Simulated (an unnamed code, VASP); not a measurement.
# TaN: VASP beside the unnamed code, part 2 of 2

Aim: how closely do two programs agree when they are given the same cell, functional and k mesh? The cell is taken from a series of runs on this material, whose earlier steps may have relaxed, scaled, displaced or heated it; both programs get it as it stands.

VASP 6.6.1 and the unnamed code.

So far: The starting structure; VASP: relaxation of cell and atoms, PBEsol.

### Step 3. The unnamed code: relaxation of cell and atoms, PBEsol

Level of this step: the unnamed code beside VASP: Kohn-Sham DFT, plane waves, PBEsol (unnamed code).

The unnamed code runs on its PAW soft_1 files.

The same cell, functional, mesh and smearing now go to the unnamed code, which takes its cutoff from its data sets.

The input, input.yaml:

```yaml
crystal:
  lattice:
    - [-2.1910542569, 4.4453735388, 2.1536449454]
    - [2.1910542569, -4.4453735388, 2.1536449454]
    - [2.1910542569, 4.4453735388, -2.1536449454]
  atoms:
    - { symbol: Ta, position: [0.6118661969, 0.2697522724, 0.8816184693] }
    - { symbol: Ta, position: [0.1118661969, 0.2302477276, 0.3421139245] }
    - { symbol: Ta, position: [0.8881338031, 0.7697522724, 0.6578860755] }
    - { symbol: Ta, position: [0.3881338031, 0.7302477276, 0.1183815307] }
    - { symbol: "N", position: [0.8606298963, 0.2698853256, 0.130515222] }
    - { symbol: "N", position: [0.3606298963, 0.2301146744, 0.5907445707] }
    - { symbol: "N", position: [0.1393701037, 0.7301146744, 0.869484778] }
    - { symbol: "N", position: [0.6393701037, 0.7698853256, 0.4092554293] }
kpoints:
  mp_grid: { grid: [12, 12, 12] }
hamiltonian:
  xc: pbesol
  pseudopotentials: { kind: paw, paw: { folder: soft_1 }, xc_functional: pbe }
scf:
  occupations: { method: methfessel_paxton, width: 0.2 }
output:
  forces: true
  stress: true
  eigenvalues: true
relax:
  adjacent_minimum: "off"
  f_tol: 0.001
  max_steps: 60
  cell: { stress_tol: 0.01 }
```

The run is started by

```sh
$ dft run input.yaml --threads 4 --pin off --max-ram 10240MiB --backend cpu --events-out ev --progress --plain --runs-dir out
```

Numbers of over 12 decimals in the logs are rounded to 6 here.

The log of the run:

```text
Engine: dft, aarch64-unknown-linux-gnu
Pseudopotentials: kind: paw
Pseudopotential: Ta, paw, valence charge 13, recommended cutoff 420 eV (normal), soft_1/Ta.paw
Pseudopotential: N, paw, valence charge 5, recommended cutoff 420 eV (normal), soft_1/N.paw
Functional definition: PBEsol
  exchange = pbesol_x
  correlation = pbesol_c
Crystal: 8 atoms, lattice volume = 83.906 Å³
Basis set: ecut = 420 eV, 1631 PW (Γ), exchange–correlation on 80×80×80 points (8 copies of the dense FFT grid, shifted against one another)
Bands: 44, of which v1, the nominal top of the filled ones, is band 36 counted from 1 (35 counted from 0)
Symmetry: 8 space group operations
Space group: Ibam (ITA 72), of the structure as read, at distance tolerance 4.4e-5 Å
k-points: 280 of 1728
Non-local potential: Ta, projectors of the file, l = 0: 3, l = 1: 2, l = 2: 2, l = 3: 1
Non-local potential: N, projectors of the file, l = 0: 2, l = 1: 2, l = 2: 1
PAW form: soft (Blöchl's): semilocal exchange-correlation on the pseudo side does not see the compensation charge
PAW frozen core: Ta, regenerated for the run's functional, and the local potential with it (the file was generated under x = pbe(κ = 0.804, μ = 0.219515), c = pbe(β = 0.066725))
PAW frozen core: N, regenerated for the run's functional, and the local potential with it (the file was generated under x = pbe(κ = 0.804, μ = 0.219515), c = pbe(β = 0.066725))
PAW one-centre angular grid: Ta, 590 points (default); XC on 64 Gauss nodes
PAW one-centre angular grid: N, 110 points (default); XC on 64 Gauss nodes
Initial density: superposition of atomic densities (chi_scale 0.1, normalization cell, long waves kept (reshape's long-wave potential 0.01 eV rms))
Initial wavefunctions: pseudopotential atomic-orbital guess
Functional: x = pbesol(κ = 0.804, μ = 0.123457), c = pbesol(β = 0.046)
SCF iter   1: F=—  HF=-40753.181425 eV  |F-HF|=—  |Δ(HF+E_count)|=         —  Δρ=5.20e-2  dr2=3.15e0  ethr=3.10e-3  ⟨swp⟩=4.6  Hψ=45797  notcnv=0
preconditioner: auto → Kerker (q_TF=auto, 2.660 Å⁻¹)  [metal: Δε(μ)=0.009 eV  Ē_g=9.921 eV  σ=0.200 eV  W_gap=0.04  n_scr=30 (ndim 8)  ℏωp=25.6 eV  f_vac=0.000  D(μ)=2.46/eV (n_scr^D=14)]
SCF iter   2: F=—  HF=-40752.677933 eV  |F-HF|=—  |Δ(HF+E_count)|=   5.03e-1  S|Δr|=    0.00e0  Δρ=3.07e-2  dr2=1.13e0  ethr=3.10e-3  ⟨swp⟩=2.1  Hψ=20081  notcnv=0  defer=530
SCF iter   3: F=—  HF=-40752.428459 eV  |F-HF|=—  |Δ(HF+E_count)|=   2.49e-1  S|Δr|=    0.00e0  Δρ=9.77e-3  dr2=1.66e-1  ethr=1.57e-3  ⟨swp⟩=2.1  Hψ=17502  notcnv=0  defer=530
SCF iter   4: F=—  HF=-40752.380640 eV  |F-HF|=—  |Δ(HF+E_count)|=   4.78e-2  S|Δr|=    0.00e0  Δρ=2.29e-3  dr2=6.35e-3  ethr=2.30e-4  ⟨swp⟩=2.0  Hψ=16704  notcnv=0  defer=530
SCF iter   5: F=—  HF=-40752.379036 eV  |F-HF|=—  |Δ(HF+E_count)|=   1.60e-3  S|Δr|=    0.00e0  Δρ=3.27e-4  dr2=1.06e-4  ethr=8.82e-6  ⟨swp⟩=2.0  Hψ=16823  notcnv=0  defer=529
SCF iter   6: F=—  HF=-40752.379016 eV  |F-HF|=—  |Δ(HF+E_count)|=   1.94e-5  S|Δr|=    0.00e0  Δρ=6.09e-5  dr2=4.51e-6  ethr=1.47e-7  ⟨swp⟩=2.0  Hψ=17441  notcnv=0  defer=529
SCF iter   7: F=—  HF=-40752.379004 eV  |F-HF|=—  |Δ(HF+E_count)|=   1.22e-5  S|Δr|=    0.00e0  Δρ=1.12e-5  dr2=1.82e-7  ethr=6.26e-9  ⟨swp⟩=2.0  Hψ=19313  notcnv=0  defer=535
SCF iter   8: F=-40752.379004 eV  HF=-40752.379004 eV  |F-HF|=9.75e-10  |Δ(HF+E_count)|=   4.02e-8  S|Δr|=    0.00e0  Δρ=1.69e-6  dr2=2.17e-9  ethr=1.39e-10  ⟨swp⟩=10.5  Hψ=53005  notcnv=0
SCF 1 converged in 8 iterations: F = -40752.379004 eV  dr2 = 2.17e-9
  greatest PAW one-centre occupation: 0.999 electrons in one spin orbital (limit 2), on the Ta atom at site 3 (counted from 0), in its partial waves of l = 0
relax step   1: F+E_penalty+E_count = -40752.37900395 eV  Δ(F+E_penalty+E_count) = +0.000e0 eV  max|allowed force component| = 1.972e-2 eV/Å  Δτ_max = 0.0000 Å  P = -0.019 GPa  Ω = 83.906 Å³  (8 SCF iters, dr2 threshold 1.00e-7 eV, accepted)
[...]
relax step   8: F+E_penalty+E_count = -40752.37957863 eV  Δ(F+E_penalty+E_count) = -3.980e-6 eV  max|allowed force component| = 2.173e-4 eV/Å  Δτ_max = 0.0000 Å  P = +0.000 GPa  Ω = 83.903 Å³  stress off target by 1.15e-2 GPa  SCF on the basis re-selected at this cell (its energy is not comparable with the rows above)  (5 SCF iters)
[...]
relax step   9: F+E_penalty+E_count = -40752.37957871 eV  Δ(F+E_penalty+E_count) = -7.765e-8 eV  max|allowed force component| = 8.478e-5 eV/Å  Δτ_max = 0.0002 Å  P = +0.000 GPa  Ω = 83.904 Å³  energy of the carried Pulay correction = -2.470e-7 eV  (5 SCF iters, dr2 threshold 3.33e-10 eV, accepted)
[...]
relax step  10: F+E_penalty+E_count = -40752.37957599 eV  Δ(F+E_penalty+E_count) = +2.723e-6 eV  max|allowed force component| = 9.292e-5 eV/Å  Δτ_max = 0.0000 Å  P = +0.000 GPa  Ω = 83.904 Å³  stress off target by 8.38e-4 GPa  SCF on the basis re-selected at this cell (its energy is not comparable with the rows above)  (5 SCF iters)
basis re-selected at this cell: Δ(F+E_penalty+E_count) = +2.723e-6 eV, ΔP = -0.000 GPa vs the last step (what re-selecting the basis moved, of the pressure what is left beyond the Pulay correction that the steps carried, after the strain that the cell walked since its last selection, with what the two solves' SCF thresholds leave and, on support functions, any second-order correction that the steps lacked; it is no m [...]
SCF converged after 5 iterations
Stability not checked: this state was not tested for a lower state beside it, because cold or Methfessel-Paxton smearing, or corrected tetrahedra, fill the levels in a way that the test cannot read (fill_not_monotonic; see scf.lower_state_search)
Free energy (F): -40752.379576 eV
Harris-Foulkes:  -40752.379576 eV  (|F-HF|=1.46e-11)
Internal energy: -40752.380174 eV  (E = F + TS)
E sigma→0 (E₀):  -40752.379725 eV
Entropy (-TS):   0.000598 eV (0.075 meV/atom)
Fermi energy:    21.298663 eV
--- Per-component energies (eV) ---
  E_band       = -174.297958
  E_kinetic    = 2101.736019
  E_local      = -2258.397808  (includes V_loc(G=0)·N_el)
  E_nonlocal   = 105.995199
  E_hartree    = 810.209293
  E_xc         = -1517.552271
  E_vxc        = -1242.856645  (∫ρ·V_xc dr)
  E_paw        = -33218.799703  (= ΣΔE_a)
  E_vpaw       = -501.197092  (= ΣTr[D̂ρ^β])
  E_aug_tail   = 0.003777  (compensation charges beyond the density's cutoff)
  E_ewald      = -6776.541927
  E_core_change = 0.967246  (= ΣΔE_core)
  E_smearing   = 0.000598  (= −TS)
  E_closure    = 0.000000  (closes the sum)
  Σ components = -40752.379576   (vs F -40752.379576, Δ=0.00e0)
--- Forces (eV/Å), atoms counted from 1 ---
  atom   1  Ta     0.00009292    -0.00004041    -0.00000000
  atom   2  Ta    -0.00009292    -0.00004041     0.00000000
  atom   3  Ta     0.00009292     0.00004041     0.00000000
  atom   4  Ta    -0.00009292     0.00004041    -0.00000000
  atom   5  N     -0.00003245     0.00003420     0.00000000
  atom   6  N      0.00003245     0.00003420     0.00000000
  atom   7  N      0.00003245    -0.00003420     0.00000000
  atom   8  N     -0.00003245    -0.00003420     0.00000000
  max |Σ_I F_I| component: 2.17e-19 eV/Å
--- Stress (GPa, compression-positive) ---
        0.000116       0.000000       0.000000
        0.000000      -0.000838       0.000000
        0.000000       0.000000       0.000733
  P = ⅓ Tr σ = 0.0000 GPa (0.000 kbar)
--- Band table (eV; the first three rows and the last of 280) ---
  k-point 0: bands = [... 32 lower, 17.9515, 19.4759, 19.5286, 19.6907, 19.8192, 19.9092, 22.0534, 22.1017, ... 4 higher]
  k-point 1: bands = [... 32 lower, 17.8215, 19.5942, 19.6055, 19.7049, 19.8244, 20.0292, 22.1746, 22.4119, ... 4 higher]
  k-point 2: bands = [... 32 lower, 17.7948, 19.5575, 19.7010, 19.8130, 20.1122, 20.3916, 22.4634, 22.9183, ... 4 higher]
  k-point 279: bands = [... 32 lower, 17.1736, 17.4681, 17.5281, 18.3898, 21.9976, 22.0555, 22.5584, 23.3034, ... 4 higher]
--- Relaxed structure (8 steps of the walk, 7 accepted, 2 SCFs on fresh bases) ---
  F+E_penalty+E_count = -40752.37957599 eV   max|allowed force component| = 9.292e-5 eV/Å   (the final SCF, on the basis selected at the relaxed cell)
  cell:  # Å, volume = 83.9036 Å³
    - [-2.194996, 4.435781, 2.154352]
    - [2.194996, -4.435781, 2.154352]
    - [2.194996, 4.435781, -2.154352]
  atoms:
    - { symbol: Ta, position: [0.612478, 0.271545, 0.884023] }
    - { symbol: Ta, position: [0.112478, 0.228455, 0.340932] }
    - { symbol: Ta, position: [0.887522, 0.771545, 0.659068] }
    - { symbol: Ta, position: [0.387522, 0.728455, 0.115977] }
    - { symbol: N, position: [0.861344, 0.271788, 0.133131] }
    - { symbol: N, position: [0.361344, 0.228212, 0.589556] }
    - { symbol: N, position: [0.138656, 0.728212, 0.866869] }
    - { symbol: N, position: [0.638656, 0.771788, 0.410444] }
```

Wall time 2.6 min (4 threads of Arm Neoverse V1, shared host); peak memory 1 GiB.

### Step 4. Comparison

Known differences besides the potentials themselves: the data sets hold 72 valence electrons in the unnamed code (on its PAW soft_1 files) and 64 in VASP; the cutoff is 420 eV in the unnamed code and 600 eV in VASP; the unnamed code makes its cores anew for this functional, VASP keeps those of its PBE data sets; the unnamed code adds a Pulay correction to the stress that steers its cell, VASP none. Total energies have different zeros and are not compared.

Both answers:

```csv
quantity,unnamed code,VASP,difference
volume (Å³),83.90,84.17,-0.32 %
"edge a after relaxation, in the typed setting (Å)",5.398,5.404,-0.11 %
```

### Step 5. What came out

- difference in volume (relaxation of cell and atoms, PBEsol): -0.32 %

What this shows: The difference in volume is -0.32 % (relaxation of cell and atoms, PBEsol), within the 1.2 % picked in this series as the mark of a large difference, as far as the stopping tolerances let one tell. The data sets hold unlike numbers of valence electrons (72 in the unnamed code and 64 in VASP), so part of the differences may come from the potentials. Such differences can come from data sets, numerical settings and the points named under the comparisons, not from the functional's error against experiment.

[Lines on the potential files, build, host, timing and source positions are cut from VASP's logs without a mark.]

[Logs are printed without paths, hosts, clocks, repeated set-up lines and the standing remarks that a program may print on its own settings, such as how far it seeks lower states.]

[Hosts, paths, dates, database ids (printed as entryN), source tags and the programs' standing remarks are cut or masked in the printed files.]

[VASP runs that did not converge can be left out without a line of their own.]
